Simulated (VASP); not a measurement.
# BePd (Pm-3m) in VASP: further runs

BePd is run at these levels: PBEsol; tasks: single point.

All numbers are computed with VASP 6.6.1; they aren't measurements. Logs are shortened: lines on timing, memory, paths and dates and some standing lists are left out, and cuts for length are marked.

### Step 1. The cell of the first run

It takes space group Pm-3m (No. 221, cubic). Conventional cell: a = 2.729 Å, b = 2.729 Å, c = 2.729 Å, α = 90.00°, β = 90.00°, γ = 90.00°. Within 3.1 Å of Be (site symmetry m-3m) lie 8 Pd at 2.36 Å and 6 Be at 2.73 Å. Pd (site symmetry m-3m) has 8 Be at 2.36 Å and 6 Pd at 2.73 Å within 3.1 Å.

### Step 2. Single point, PBEsol (strain -0.030 along x and y, -0.030 along z)

File INCAR:

```
PREC = Accurate
ENCUT = 520
EDIFF = 1E-6
ISMEAR = 0
SIGMA = 0.15
LREAL = F
LASPH = T
NELM = 60
ALGO = Normal
ISIF = 2
LWAVE = F
LCHARG = T
GGA = PS
LELF = T
LVHAR = T
NBANDS = 13
```

File KPOINTS:

```
Automatic mesh
0
Gamma
  16 16 16
```

File POSCAR:

```
BePd
1.0
    2.7286100000      0.0000000000      0.0000000000
    0.0000000000      2.7286100000      0.0000000000
    0.0000000000      0.0000000000      2.7286100000
Be Pd
1 1
Direct
    0.0000000000      0.0000000000      0.0000000000
    0.5000000000      0.5000000000      0.5000000000
```

Potentials or basis: VASP PAW PBE potentials, release 64 (Be, Pd).

Launch:

```sh
$ cat potpaw_PBE.64/Be/POTCAR potpaw_PBE.64/Pd/POTCAR > POTCAR
$ mpirun -np 1 vasp_std > vasp.out
```

OUTCAR:

```text
PREC = Accurate
   ENCUT = 520
   EDIFF = 1E-6
   ISMEAR = 0
   LREAL = F
   LASPH = T
   NELM = 60
   ISIF = 2
   GGA = PS

 ion  position               nearest neighbor table
   1  0.000  0.000  0.000-   2 2.36   2 2.36   2 2.36   2 2.36   2 2.36   2 2.36   2 2.36   2 2.36

   2  0.500  0.500  0.500-   1 2.36   1 2.36   1 2.36   1 2.36   1 2.36   1 2.36   1 2.36   1 2.36

  LATTYP: Found a simple cubic cell.
 ALAT       =     2.7286100000

  Lattice vectors:

 A1 = (   2.7286100000,   0.0000000000,   0.0000000000)
 A2 = (   0.0000000000,   2.7286100000,   0.0000000000)
 A3 = (   0.0000000000,   0.0000000000,   2.7286100000)

Analysis of symmetry for initial positions (statically):
=====================================================================
 Subroutine PRICEL returns:
 Original cell was already a primitive cell.

 Routine SETGRP: Setting up the symmetry group for a
 simple cubic supercell.

 Subroutine GETGRP returns: Found 48 space group operations
 (whereof 48 operations were pure point group operations)
 out of a pool of 48 trial point group operations.

The static configuration has the point symmetry O_h .

Analysis of symmetry for dynamics (positions and initial velocities):
=====================================================================
 Subroutine PRICEL returns:
 Original cell was already a primitive cell.

 Routine SETGRP: Setting up the symmetry group for a
 simple cubic supercell.

 Subroutine GETGRP returns: Found 48 space group operations
 (whereof 48 operations were pure point group operations)
 out of a pool of 48 trial point group operations.

The dynamic configuration has the point symmetry O_h .

 Subroutine INISYM returns: Found 48 space group operations
 (whereof 48 operations are pure point group operations),
 and found     1 'primitive' translations

----------------------------------------------------------------------------------------

                                     Primitive cell

  volume of cell :      20.3154

  direct lattice vectors                    reciprocal lattice vectors
     2.728610000  0.000000000  0.000000000     0.366486966  0.000000000  0.000000000
     0.000000000  2.728610000  0.000000000     0.000000000  0.366486966  0.000000000
     0.000000000  0.000000000  2.728610000     0.000000000  0.000000000  0.366486966

  length of vectors
     2.728610000  2.728610000  2.728610000     0.366486966  0.366486966  0.366486966

  position of ions in fractional coordinates (direct lattice)
     0.000000000  0.000000000  0.000000000
     0.500000000  0.500000000  0.500000000

  ion indices of the primitive-cell ions
   primitive index   ion index
                 1           1
                 2           2

----------------------------------------------------------------------------------------

 KPOINTS: Automatic mesh

Automatic generation of k-mesh.
 Grid dimensions read from file:
 generate k-points for:   16   16   16

 Generating k-lattice:

  Cartesian coordinates                     Fractional coordinates (reciprocal lattice)
     0.022905435  0.000000000  0.000000000     0.062500000  0.000000000  0.000000000
     0.000000000  0.022905435  0.000000000     0.000000000  0.062500000  0.000000000
     0.000000000  0.000000000  0.022905435     0.000000000  0.000000000  0.062500000

  Length of vectors
     0.022905435  0.022905435  0.022905435

  Shift w.r.t. Gamma in fractional coordinates (k-lattice)
     0.000000000  0.000000000  0.000000000

 Subroutine IBZKPT returns following result:
 ===========================================

 Found    165 irreducible k-points:

 Following reciprocal coordinates:
            Coordinates               Weight
  0.000000  0.000000  0.000000      1.000000
  0.062500  0.000000  0.000000      6.000000
  0.125000  0.000000  0.000000      6.000000
  0.187500  0.000000  0.000000      6.000000
  0.250000  0.000000  0.000000      6.000000
  0.312500  0.000000  0.000000      6.000000
[... 16 lines left out ...]
  0.437500  0.125000  0.000000     24.000000
  0.500000  0.125000  0.000000     12.000000
 [... further k-points ...]
   k-points           NKPTS =    165   k-points in BZ     NKDIM =    165   number of bands    NBANDS=     13
   number of dos      NEDOS =    301   number of ions     NIONS =      2
   total plane-waves  NPLWV =   8000
   dimension x,y,z NGX =    20 NGY =   20 NGZ =   20
   dimension x,y,z NGXF=    40 NGYF=   40 NGZF=   40
   ions per type =               1   1
   NGX,Y,Z   is equivalent  to a cutoff of  12.19, 12.19, 12.19 a.u.
   NGXF,Y,Z  is equivalent  to a cutoff of  24.37, 24.37, 24.37 a.u.
 SYSTEM =  unknown system
   PREC   = accura    normal or accurate (medium, high low for compatibility)
   ISTART =      0    job   : 0-new  1-cont  2-samecut
   ICHARG =      2    charge: 1-file 2-atom 10-const
   ISPIN  =      1    spin polarized calculation?
   LNONCOLLINEAR =      F non collinear calculations
   LSORBIT =      F    spin-orbit coupling
   LASPH  =      T    aspherical Exc in radial PAW
   ENCUT  =  520.0 eV  38.22 Ry    6.18 a.u.   5.07  5.07  5.07*2*pi/ulx,y,z
   NELM   =     60;   NELMIN=  2; NELMDL= -5     # of ELM steps
   EDIFF  = 0.1E-05   stopping-criterion for ELM
   LREAL  =      F    real-space projection
   EDIFFG = 0.1E-04   stopping-criterion for IOM
   NSW    =      0    number of steps for IOM
   IBRION =     -1    ionic relax: 0-MD 1-quasi-New 2-CG
   NFREE  =      0    steps in history (QN), initial steepest desc. (CG)
   ISIF   =      2    stress and relaxation
   ISYM   =      2    0-nonsym 1-usesym 2-fastsym
   POTIM  = 0.5000    time-step for ionic-motion
   TEBEG  =    0.0;   TEEND  =   0.0 temperature during run
   PSTRESS=    0.0 pullay stress
   NELECT =      12.0000    total number of electrons
   NUPDOWN=      -1.0000    fix difference up-down
   EMIN   =  10.00;   EMAX   =-10.00  energy-range for DOS
   EFERMI =   0.00;   METHOD = LEGACY
   ISMEAR =     0;   SIGMA  =   0.15  broadening in eV -4-tet -1-fermi 0-gaus
   EFERMI_NEDOS =   21; number of points for ismear=-14 and -15
   IALGO  =     38    algorithm
   IMIX   =      4    mixing-type and parameters
     AMIX     =   0.40;   BMIX     =  1.00
     AMIX_MAG =   1.60;   BMIX_MAG =  1.00
  volume/ion in A,a.u.               =      10.16        68.55
  Fermi-wavevector in a.u.,A,eV,Ry     =   1.373601  2.595729 25.671178  1.886778
  Thomas-Fermi vector in A             =   2.499103
   LORBIT       =      0    0 simple, 1 ext, 2 COOP (PROOUT), +10 PAW based schemes
   GGA     = PS    functional components
   LHFCALC =     F    Hartree Fock is set to
   AEXX    =    0.0000 exact exchange contribution
   IVDW    =     0    specifies the selected vdW correction
   LEPSILON=     F    determine dielectric tensor
   LRPA    =     F    only Hartree local field effects (RPA)
 non-spin polarized calculation
 Gauss-broadening in eV      SIGMA  =   0.15
  energy-cutoff  :      520.00
  volume of cell :       20.32
 maximum number of plane-waves:       560
   NGX = 11   NGY = 11   NGZ = 11

 number of electron      12.0000007 magnetization

 Free energy of the ion-electron system (eV)
  ---------------------------------------------------
  ext. energy  EPLUGINS =         0.00000000
  ---------------------------------------------------
  free energy    TOTEN  =       -11.13367925 eV

  energy without entropy =      -11.12575129  energy(sigma->0) =      -11.12971527

 E-fermi :  11.2447     XC(G=0): -12.9875

 val. band max:       11.2327924110   @ k =   0.5000   0.1875   0.0625
 cond. band min:      11.2510642952   @ k =   0.5000   0.1250   0.0000
 fundamental gap:      0.0182718842
 Fermi energy:        11.2446865242

 k-point     1 :       0.0000    0.0000    0.0000
  band No.  band energies     occupation
      1       0.7935      2.00000
      2       4.8860      2.00000
      3       4.8860      2.00000
      4       8.6823      2.00000
      5       8.6823      2.00000
      6       8.6823      2.00000
      7      16.7043      0.00000
      8      16.7043      0.00000
      9      16.7043      0.00000
     10      26.1936      0.00000
     11      26.1936      0.00000
     12      29.6665      0.00000
     13      35.4459      0.00000

 k-point     2 :       0.0625    0.0000    0.0000
  band No.  band energies     occupation
      1       0.8742      2.00000
      2       4.9057      2.00000
      3       4.9323      2.00000
      4       8.5920      2.00000
      5       8.5920      2.00000
      6       8.6885      2.00000
      7      16.4070      0.00000
      8      16.8670      0.00000
      9      16.8670      0.00000
     10      26.0223      0.00000
     11      26.4973      0.00000
     12      29.6963      0.00000
     13      35.2198      0.00000

 k-point     3 :       0.1250    0.0000    0.0000
  band No.  band energies     occupation
      1       1.1093      2.00000
      2       4.9626      2.00000
      3       5.0668      2.00000
      4       8.3494      2.00000
      5       8.3494      2.00000
      6       8.7063      2.00000
      7      15.6451      0.00000
      8      17.3276      0.00000
      9      17.3276      0.00000
     10      25.5579      0.00000
     11      27.1677      0.00000
     12      29.8735      0.00000
     13      34.4733      0.00000

 k-point     4 :       0.1875    0.0000    0.0000
  band No.  band energies     occupation
      1       1.4772      2.00000
      2       5.0494      2.00000
      3       5.2751      2.00000
      4       8.0182      2.00000
      5       8.0182      2.00000
      6       8.7331      2.00000
      7      14.6585      0.00000
      8      18.0225      0.00000
      9      18.0225      0.00000
     10      24.9162      0.00000
     11      27.6770      0.00000
     12      30.3605      0.00000
     13      32.9429      0.00000

 k-point     5 :       0.2500    0.0000    0.0000
  band No.  band energies     occupation
      1       1.9422      2.00000
      2       5.1545      2.00000
      3       5.5303      2.00000
      4       7.6659      2.00000
      5       7.6659      2.00000
      6       8.7649      2.00000
      7      13.6341      0.00000
      8      18.8826      0.00000
      9      18.8826      0.00000
     10      24.2230      0.00000
     11      27.8135      0.00000
     12      30.7968      0.00000
     13      31.2505      0.00000
[... 257 lines left out ...]
 k-point    22 :       0.3750    0.1250    0.0000
  band No.  band energies     occupation
      1       3.2545      2.00000
      2       5.4672      2.00000
      3       5.7425      2.00000
      4       7.1687      2.00000
      5       7.3104      2.00000
      6       8.5909      2.00000
      7      12.0671      0.00000
      8      19.4325      0.00000
      9      20.8961      0.00000
     10      23.9265      0.00000
     11      26.0728      0.00000
     12      28.5901      0.00000
     13      28.5915      0.00000

 k-point    23 :       0.4375    0.1250    0.0000
  band No.  band energies     occupation
      1       3.6478      2.00000
      2       5.4417      2.00000
      3       5.6677      2.00000
      4       7.0155      2.00000
      5       7.5129      2.00000
      6       8.6162      2.00000
      7      11.4732      0.03124
      8      20.0589      0.00000
      9      21.5508      0.00000
     10      23.7389      0.00000
     11      25.1852      0.00000
     12      27.6659      0.00000
     13      28.3051      0.00000

 k-point    24 :       0.5000    0.1250    0.0000
  band No.  band energies     occupation
      1       3.8095      2.00000
      2       5.3807      2.00000
      3       5.6619      2.00000
      4       6.9630      2.00000
      5       7.6140      2.00000
      6       8.6252      2.00000
      7      11.2511      0.95205
      8      20.3120      0.00000
      9      21.8192      0.00000
     10      23.7389      0.00000
     11      24.7695      0.00000
     12      27.3078      0.00000
     13      28.2052      0.00000

 [... further k-points ...]

------------------------ aborting loop because EDIFF is reached ----------------------------------------

  FORCE on cell =-STRESS in cart. coord.  units (eV):
  Direction    XX          YY          ZZ          XY          YZ          ZX
  --------------------------------------------------------------------------------------
  -------------------------------------------------------------------------------------
  Total        2.1848357      2.1848357      2.1848357     -0.0000000     -0.0000000      0.0000000
  in kB      172.3078078    172.3078078    172.3078078     -0.0000000     -0.0000000      0.0000000
  external PRESSURE =     172.3078078 kB  Pullay stress =       0.0000000 kB

 VOLUME and BASIS-vectors are now :
 -----------------------------------------------------------------------------
  energy-cutoff  :      520.00
  volume of cell :       20.32
      direct lattice vectors                 reciprocal lattice vectors
     2.728610000  0.000000000  0.000000000     0.366486966  0.000000000  0.000000000
     0.000000000  2.728610000  0.000000000     0.000000000  0.366486966  0.000000000
     0.000000000  0.000000000  2.728610000     0.000000000  0.000000000  0.366486966

 POSITION                                       TOTAL-FORCE (eV/Angst)
 -----------------------------------------------------------------------------------
      0.00000      0.00000      0.00000         0.000000      0.000000      0.000000
      1.36431      1.36431      1.36431         0.000000      0.000000      0.000000
 -----------------------------------------------------------------------------------
    total drift:                               -0.000000      0.000000     -0.000000

  FREE ENERGIE OF THE ION-ELECTRON SYSTEM (eV)
  ---------------------------------------------------
  free  energy   TOTEN  =       -11.1336792548 eV

  energy  without entropy=      -11.1257512885  energy(sigma->0) =      -11.12971527
```

It took 22 s on 1 thread of Intel Xeon 8259CL, shared host; peak memory 0.16 GiB.

Results:

```
Free energy            : -11.1337 eV
Pressure               : 17.2 GPa
Band gap on the k mesh : zero (bands 6 and 7 overlap by 6.47 eV)
```

Levels at points of the mesh, in eV from the Fermi level:
```
           k point  band 2  band 3  band 4  band 5  band 6  band 7  band 8  band 9  band 10  band 11
(0.00, 0.00, 0.00)   -6.36   -6.36   -2.56   -2.56   -2.56    5.46    5.46    5.46    14.95    14.95
(0.50, 0.00, 0.00)   -5.80   -5.07   -4.37   -4.37   -2.40    0.04   10.83   10.83    11.39    15.27
(0.50, 0.50, 0.00)   -5.51   -3.75   -3.75   -2.24   -2.24   -1.37    6.03    6.78     9.05    16.33
(0.50, 0.50, 0.50)   -7.23   -7.23   -1.28   -1.28    5.11    5.77    5.77    5.77     7.23     7.23
```

Caveat: the cell differs from its parent crystal (strain -0.030 along x and y, -0.030 along z); the cell stands under pressure; the PAW data sets were made with another functional, which shifts forces and pressure a little.

### Step 3. Single point, PBEsol (strain -0.015 along x and y, -0.015 along z)

File INCAR:

```
SYSTEM = BePd
ALGO = Fast
EDIFF = 1E-6
ENCUT = 520
GGA = PS
ISIF = 2
ISMEAR = 0
LASPH = .TRUE.
LCHARG = .FALSE.
LREAL = .FALSE.
LWAVE = .FALSE.
NBANDS = 13
NELM = 100
PREC = Accurate
SIGMA = 0.15
```

File KPOINTS:

```
k-points
0
G
  16 16 16
  0 0 0
```

File POSCAR:

```
BePd
1.0
    2.7708050000      0.0000000000      0.0000000000
    0.0000000000      2.7708050000      0.0000000000
    0.0000000000      0.0000000000      2.7708050000
Be Pd
1 1
Direct
    0.0000000000      0.0000000000      0.0000000000
    0.5000000000      0.5000000000      0.5000000000
```

Potentials or basis: VASP PAW PBE potentials, release 64 (Be, Pd).

Launch:

```sh
$ cat potpaw_PBE.64/Be/POTCAR potpaw_PBE.64/Pd/POTCAR > POTCAR
$ mpirun -np 1 vasp_std > vasp.out
```

Wall time 25 s (1 thread of Intel Xeon 8259CL, shared host); peak memory 0.18 GiB.

It converged, with:

```yaml
Free_energy: -11.2024 eV
Pressure: 6.1 GPa
Band_gap_on_the_k_mesh: zero (bands 6 and 7 overlap by 6.27 eV)
```

Levels at points of the mesh, in eV from the Fermi level:
| k point | band 4 | band 5 | band 6 | band 7 | band 8 | band 9 |
| --- | --- | --- | --- | --- | --- | --- |
| (0.00, 0.00, 0.00) | -2.44 | -2.44 | -2.44 | 5.42 | 5.42 | 5.42 |
| (0.50, 0.00, 0.00) | -4.11 | -4.11 | -2.29 | 0.01 | 10.53 | 10.53 |
| (0.50, 0.50, 0.00) | -3.54 | -2.05 | -2.05 | -1.33 | 5.72 | 6.41 |
| (0.50, 0.50, 0.50) | -1.25 | -1.25 | 4.94 | 5.66 | 5.66 | 5.66 |

Caveat: the cell differs from its parent crystal (strain -0.015 along x and y, -0.015 along z); the cell stands under pressure; the PAW data sets were made with another functional, which shifts forces and pressure a little.

[end of part 1 of 2]

The gap in the log of VASP goes by the Fermi energy; the results here count the filled bands.